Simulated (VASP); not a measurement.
# SrIBr (Pnma) in VASP: single point with LDA

Aim: the single point of SrIBr with LDA.

Program: VASP 6.6.1. These are calculated values, not measurements. Logs are shortened: lines on timing, memory, paths and dates and some standing lists are left out, and cuts for length are marked.

## (1) The cell of the first run

It takes space group Pnma (No. 62, orthorhombic). Conventional cell: a = 8.169 Å, b = 5.132 Å, c = 11.031 Å, α = 90.00°, β = 90.00°, γ = 90.00°. Within 4.0 Å of Sr (site symmetry m) lie 3 Br at 3.07 to 3.12 Å and 4 I at 3.39 to 3.51 Å. Within 4.5 Å of I (site symmetry m) lie 4 Sr at 3.39 to 3.51 Å and 5 Br at 3.91 to 4.07 Å and 2 I at 4.14 Å. Br (site symmetry m) has 3 Sr at 3.07 to 3.12 Å and 5 I at 3.91 to 4.07 Å and 2 Br at 3.98 Å within 4.1 Å.

## (2) Single point, LDA

INCAR

```
SYSTEM = SrIBr
PREC = Accurate ; ENCUT = 520
EDIFF = 1E-6 ; ISMEAR = 0
SIGMA = 0.01 ; LREAL = .False.
LASPH = .True. ; NELM = 100
ALGO = Normal ; ISIF = 2
LWAVE = .False. ; LCHARG = .False.
GGA = CA ; NBANDS = 60
LUSENCCL = .False.
```

KPOINTS

```
regular mesh
0
Gamma
  2 2 1
  0 0 0
```

POSCAR

```
SrIBr
1.0
    8.1691060000      0.0000000000      0.0000000000
    0.0000000000      5.1319140000      0.0000000000
    0.0000000000      0.0000000000     11.0308520000
Sr I Br
4 4 4
Direct
    0.2801310000      0.7500000000      0.4211000000
    0.7801310000      0.7500000000      0.0789000000
    0.7198690000      0.2500000000      0.5789000000
    0.2198690000      0.2500000000      0.9211000000
    0.3671600000      0.7500000000      0.1095210000
    0.8671600000      0.7500000000      0.3904790000
    0.6328400000      0.2500000000      0.8904790000
    0.1328400000      0.2500000000      0.6095210000
    0.5177960000      0.7500000000      0.6371600000
    0.0177960000      0.7500000000      0.8628400000
    0.4822040000      0.2500000000      0.3628400000
    0.9822040000      0.2500000000      0.1371600000
```

Potentials or basis: VASP PAW LDA potentials, release 64 (Sr_sv, I, Br).

On the command line:

```sh
$ cat potpaw_LDA.64/Sr_sv/POTCAR potpaw_LDA.64/I/POTCAR potpaw_LDA.64/Br/POTCAR > POTCAR
$ mpirun -np 1 vasp_std > vasp.out
```

OUTCAR:

```text
SYSTEM = SrIBr
   PREC = Accurate
   ENCUT = 520
   EDIFF = 1E-6
   ISMEAR = 0
   LREAL = .False.
   LASPH = .True.
   NELM = 100
   ISIF = 2
   GGA = CA

 ion  position               nearest neighbor table
   1  0.280  0.750  0.421-   9 3.07  11 3.12  11 3.12   6 3.39   5 3.51   8 3.51   8 3.51   3 4.75
                             3 4.75
   2  0.780  0.750  0.079-  10 3.07  12 3.12  12 3.12   5 3.39   6 3.51   7 3.51   7 3.51   4 4.75
                             4 4.75
   3  0.720  0.250  0.579-  11 3.07   9 3.12   9 3.12   8 3.39   7 3.51   6 3.51   6 3.51   1 4.75
                             1 4.75
   4  0.220  0.250  0.921-  12 3.07  10 3.12  10 3.12   7 3.39   8 3.51   5 3.51   5 3.51   2 4.75
                             2 4.75
   5  0.367  0.750  0.110-   2 3.39   1 3.51   4 3.51   4 3.51
   6  0.867  0.750  0.390-   1 3.39   2 3.51   3 3.51   3 3.51
   7  0.633  0.250  0.890-   4 3.39   3 3.51   2 3.51   2 3.51
   8  0.133  0.250  0.610-   3 3.39   4 3.51   1 3.51   1 3.51
   9  0.518  0.750  0.637-   1 3.07   3 3.12   3 3.12
  10  0.018  0.750  0.863-   2 3.07   4 3.12   4 3.12
  11  0.482  0.250  0.363-   3 3.07   1 3.12   1 3.12
  12  0.982  0.250  0.137-   4 3.07   2 3.12   2 3.12

  LATTYP: Found a simple orthorhombic cell.
 ALAT       =     5.1319140000
 B/A-ratio  =     1.5918244148
 C/A-ratio  =     2.1494615849

  Lattice vectors:

 A1 = (   0.0000000000,  -5.1319140000,   0.0000000000)
 A2 = (   8.1691060000,   0.0000000000,   0.0000000000)
 A3 = (   0.0000000000,   0.0000000000,  11.0308520000)

Analysis of symmetry for initial positions (statically):
=====================================================================
 Subroutine PRICEL returns:
 Original cell was already a primitive cell.

 Routine SETGRP: Setting up the symmetry group for a
 simple orthorhombic supercell.

 Subroutine GETGRP returns: Found  8 space group operations
 (whereof  2 operations were pure point group operations)
 out of a pool of  8 trial point group operations.

The static configuration has the point symmetry S_2 .
 The point group associated with its full space group is D_2h.

Analysis of symmetry for dynamics (positions and initial velocities):
=====================================================================
 Subroutine PRICEL returns:
 Original cell was already a primitive cell.

 Routine SETGRP: Setting up the symmetry group for a
 simple orthorhombic supercell.

 Subroutine GETGRP returns: Found  8 space group operations
 (whereof  2 operations were pure point group operations)
 out of a pool of  8 trial point group operations.

The dynamic configuration has the point symmetry S_2 .
 The point group associated with its full space group is D_2h.

 Subroutine INISYM returns: Found  8 space group operations
 (whereof  2 operations are pure point group operations),
 and found     1 'primitive' translations

----------------------------------------------------------------------------------------

                                     Primitive cell

  volume of cell :     462.4481

  direct lattice vectors                    reciprocal lattice vectors
     8.169106000  0.000000000  0.000000000     0.122412416  0.000000000  0.000000000
     0.000000000  5.131914000  0.000000000     0.000000000  0.194859072  0.000000000
     0.000000000  0.000000000 11.030852000     0.000000000  0.000000000  0.090654829

  length of vectors
     8.169106000  5.131914000 11.030852000     0.122412416  0.194859072  0.090654829

  position of ions in fractional coordinates (direct lattice)
     0.280131000  0.750000000  0.421100000
     0.780131000  0.750000000  0.078900000
     0.719869000  0.250000000  0.578900000
     0.219869000  0.250000000  0.921100000
     0.367160000  0.750000000  0.109521000
     0.867160000  0.750000000  0.390479000
     0.632840000  0.250000000  0.890479000
     0.132840000  0.250000000  0.609521000
     0.517796000  0.750000000  0.637160000
     0.017796000  0.750000000  0.862840000
     0.482204000  0.250000000  0.362840000
     0.982204000  0.250000000  0.137160000

  ion indices of the primitive-cell ions
   primitive index   ion index
                 1           1
                 2           2
                 3           3
                 4           4
                 5           5
                 6           6
                 7           7
                 8           8
                 9           9
                10          10
                11          11
                12          12

----------------------------------------------------------------------------------------

 KPOINTS: regular mesh

Automatic generation of k-mesh.
 Grid dimensions read from file:
 generate k-points for:    2    2    1

 Generating k-lattice:

  Cartesian coordinates                     Fractional coordinates (reciprocal lattice)
     0.061206208  0.000000000  0.000000000     0.500000000  0.000000000  0.000000000
     0.000000000  0.097429536  0.000000000     0.000000000  0.500000000  0.000000000
     0.000000000  0.000000000  0.090654829     0.000000000  0.000000000  1.000000000

  Length of vectors
     0.061206208  0.097429536  0.090654829

  Shift w.r.t. Gamma in fractional coordinates (k-lattice)
     0.000000000  0.000000000  0.000000000

 Subroutine IBZKPT returns following result:
 ===========================================

 Found      4 irreducible k-points:

 Following reciprocal coordinates:
            Coordinates               Weight
  0.000000  0.000000  0.000000      1.000000
  0.500000  0.000000  0.000000      1.000000
  0.000000  0.500000  0.000000      1.000000
  0.500000  0.500000  0.000000      1.000000
   k-points           NKPTS =      4   k-points in BZ     NKDIM =      4   number of bands    NBANDS=     60
   number of dos      NEDOS =    301   number of ions     NIONS =     12
   total plane-waves  NPLWV = 215040
   dimension x,y,z NGX =    64 NGY =   40 NGZ =   84
   dimension x,y,z NGXF=   128 NGYF=   80 NGZF=  168
   ions per type =               4   4   4
   NGX,Y,Z   is equivalent  to a cutoff of  13.02, 12.96, 12.66 a.u.
   NGXF,Y,Z  is equivalent  to a cutoff of  26.05, 25.92, 25.32 a.u.
 SYSTEM =  SrIBr
   PREC   = accura    normal or accurate (medium, high low for compatibility)
   ISTART =      0    job   : 0-new  1-cont  2-samecut
   ICHARG =      2    charge: 1-file 2-atom 10-const
   ISPIN  =      1    spin polarized calculation?
   LNONCOLLINEAR =      F non collinear calculations
   LSORBIT =      F    spin-orbit coupling
   LASPH  =      T    aspherical Exc in radial PAW
   ENCUT  =  520.0 eV  38.22 Ry    6.18 a.u.  15.19  9.54 20.51*2*pi/ulx,y,z
   NELM   =    100;   NELMIN=  2; NELMDL= -5     # of ELM steps
   EDIFF  = 0.1E-05   stopping-criterion for ELM
   LREAL  =      F    real-space projection
   EDIFFG = 0.1E-04   stopping-criterion for IOM
   NSW    =      0    number of steps for IOM
   IBRION =     -1    ionic relax: 0-MD 1-quasi-New 2-CG
   NFREE  =      0    steps in history (QN), initial steepest desc. (CG)
   ISIF   =      2    stress and relaxation
   ISYM   =      2    0-nonsym 1-usesym 2-fastsym
   POTIM  = 0.5000    time-step for ionic-motion
   TEBEG  =    0.0;   TEEND  =   0.0 temperature during run
   PSTRESS=    0.0 pullay stress
   NELECT =      96.0000    total number of electrons
   NUPDOWN=      -1.0000    fix difference up-down
   EMIN   =  10.00;   EMAX   =-10.00  energy-range for DOS
   EFERMI =   0.00;   METHOD = LEGACY
   ISMEAR =     0;   SIGMA  =   0.01  broadening in eV -4-tet -1-fermi 0-gaus
   EFERMI_NEDOS =   21; number of points for ismear=-14 and -15
   IALGO  =     38    algorithm
   IMIX   =      4    mixing-type and parameters
     AMIX     =   0.40;   BMIX     =  1.00
     AMIX_MAG =   1.60;   BMIX_MAG =  1.00
  volume/ion in A,a.u.               =      38.54       260.06
  Fermi-wavevector in a.u.,A,eV,Ry     =   0.969343  1.831793 12.784392  0.939626
  Thomas-Fermi vector in A             =   2.099388
   LORBIT       =      0    0 simple, 1 ext, 2 COOP (PROOUT), +10 PAW based schemes
   GGA     = CA    functional components
   LHFCALC =     F    Hartree Fock is set to
   AEXX    =    0.0000 exact exchange contribution
   IVDW    =     0    specifies the selected vdW correction
   LEPSILON=     F    determine dielectric tensor
   LRPA    =     F    only Hartree local field effects (RPA)
 non-spin polarized calculation
 Gauss-broadening in eV      SIGMA  =   0.01
  energy-cutoff  :      520.00
  volume of cell :      462.45
 maximum number of plane-waves:     12466
 NGX is ok and might be reduce to    64
   NGX = 31   NGY = 19   NGZ = 41

 number of electron      96.0000002 magnetization

 Free energy of the ion-electron system (eV)
  ---------------------------------------------------
  ext. energy  EPLUGINS =         0.00000000
  ---------------------------------------------------
  free energy    TOTEN  =       -46.68765411 eV

  energy without entropy =      -46.68765411  energy(sigma->0) =      -46.68765411

 E-fermi :   0.6526     XC(G=0):  -8.3410

 val. band max:        0.5991712555   @ k =   0.0000   0.0000   0.0000
 cond. band min:       4.1916167529   @ k =   0.0000   0.0000   0.0000
 fundamental gap:      3.5924454974
 Fermi energy:         0.6526318013

 k-point     1 :       0.0000    0.0000    0.0000
  band No.  band energies     occupation
      1     -33.3027      2.00000
      2     -33.3025      2.00000
      3     -33.3008      2.00000
      4     -33.3008      2.00000
      5     -15.4888      2.00000
      6     -15.4811      2.00000
[... 52 lines left out ...]
     59       6.1186      0.00000
     60       6.2799      0.00000

 k-point     2 :       0.5000    0.0000    0.0000
  band No.  band energies     occupation
      1     -33.3024      2.00000
      2     -33.3024      2.00000
      3     -33.3010      2.00000
      4     -33.3010      2.00000
      5     -15.4803      2.00000
      6     -15.4803      2.00000
[... 52 lines left out ...]
     59       6.0645      0.00000
     60       6.0674      0.00000

 k-point     3 :       0.0000    0.5000    0.0000
  band No.  band energies     occupation
      1     -33.3012      2.00000
      2     -33.3012      2.00000
      3     -33.3011      2.00000
      4     -33.3011      2.00000
      5     -15.4874      2.00000
      6     -15.4874      2.00000
[... 52 lines left out ...]
     59       6.1198      0.00000
     60       6.1198      0.00000

 k-point     4 :       0.5000    0.5000    0.0000
  band No.  band energies     occupation
      1     -33.3012      2.00000
      2     -33.3012      2.00000
      3     -33.3012      2.00000
      4     -33.3012      2.00000
      5     -15.4938      2.00000
      6     -15.4938      2.00000
[... 52 lines left out ...]
     59       6.2952      0.00000
     60       6.2954      0.00000

------------------------ aborting loop because EDIFF is reached ----------------------------------------

  FORCE on cell =-STRESS in cart. coord.  units (eV):
  Direction    XX          YY          ZZ          XY          YZ          ZX
  --------------------------------------------------------------------------------------
  -------------------------------------------------------------------------------------
  Total       -7.3965850     -7.3143875     -7.5060571      0.0000000      0.0000000      0.0000000
  in kB      -25.6258853    -25.3411074    -26.0051574      0.0000000      0.0000000      0.0000000
  external PRESSURE =     -25.6573834 kB  Pullay stress =       0.0000000 kB

 VOLUME and BASIS-vectors are now :
 -----------------------------------------------------------------------------
  energy-cutoff  :      520.00
  volume of cell :      462.45
      direct lattice vectors                 reciprocal lattice vectors
     8.169106000  0.000000000  0.000000000     0.122412416  0.000000000  0.000000000
     0.000000000  5.131914000  0.000000000     0.000000000  0.194859072  0.000000000
     0.000000000  0.000000000 11.030852000     0.000000000  0.000000000  0.090654829

 POSITION                                       TOTAL-FORCE (eV/Angst)
 -----------------------------------------------------------------------------------
      2.28842      3.84894      4.64509         0.079201     -0.000000      0.101304
      6.37297      3.84894      0.87033         0.079201      0.000000     -0.101304
      5.88069      1.28298      6.38576        -0.079201      0.000000     -0.101304
      1.79613      1.28298     10.16052        -0.079201     -0.000000      0.101304
      2.99937      3.84894      1.20811         0.010429      0.000000     -0.001086
      7.08392      3.84894      4.30732         0.010429     -0.000000      0.001086
      5.16974      1.28298      9.82274        -0.010429      0.000000      0.001086
      1.08518      1.28298      6.72354        -0.010429     -0.000000     -0.001086
      4.22993      3.84894      7.02842         0.070346      0.000000     -0.175475
      0.14538      3.84894      9.51786         0.070346      0.000000      0.175475
      3.93918      1.28298      4.00243        -0.070346      0.000000      0.175475
      8.02373      1.28298      1.51299        -0.070346     -0.000000     -0.175475
 -----------------------------------------------------------------------------------
    total drift:                               -0.000000     -0.000000     -0.000000

  FREE ENERGIE OF THE ION-ELECTRON SYSTEM (eV)
  ---------------------------------------------------
  free  energy   TOTEN  =       -46.6876541071 eV

  energy  without entropy=      -46.6876541071  energy(sigma->0) =      -46.68765411
```

Wall time 18 s (1 × NVIDIA H100 80GB with 1 thread of AMD EPYC 7R13 (Zen 3), shared host); peak memory 1.5 GiB.

Results:

```yaml
Free_energy: -46.6877 eV
Pressure: -2.6 GPa
Largest_force: 0.189 eV/Å
Band_gap_on_the_k_mesh: 3.59 eV
```

Forces on the atoms (eV/Å):
```
Sr   0.079  0.000  0.101
Sr   0.079  0.000 -0.101
Sr  -0.079  0.000 -0.101
Sr  -0.079  0.000  0.101
I    0.010  0.000 -0.001
I    0.010  0.000  0.001
I   -0.010  0.000  0.001
I   -0.010  0.000 -0.001
Br   0.070  0.000 -0.175
Br   0.070  0.000  0.175
Br  -0.070  0.000  0.175
Br  -0.070  0.000 -0.175
```

Levels at points of the mesh, in eV from the valence-band top:
```csv
k point,band 44,band 45,band 46,band 47,band 48,band 49,band 50,band 51,band 52,band 53
"(0.00, 0.00, 0.00)",-0.27,-0.25,-0.24,-0.09,0.00,3.59,4.06,4.36,4.45,4.71
"(0.50, 0.00, 0.00)",-0.18,-0.11,-0.11,-0.08,-0.08,4.41,4.41,4.81,4.81,5.09
"(0.00, 0.50, 0.00)",-0.58,-0.11,-0.11,-0.07,-0.07,4.66,4.66,4.92,4.92,4.98
"(0.50, 0.50, 0.00)",-0.45,-0.22,-0.22,-0.22,-0.22,4.61,4.61,4.61,4.61,5.25
```

Caveat: the k points lie up to 0.61 Å⁻¹ apart; spin-orbit coupling is left out, which moves the levels of the heavy elements.
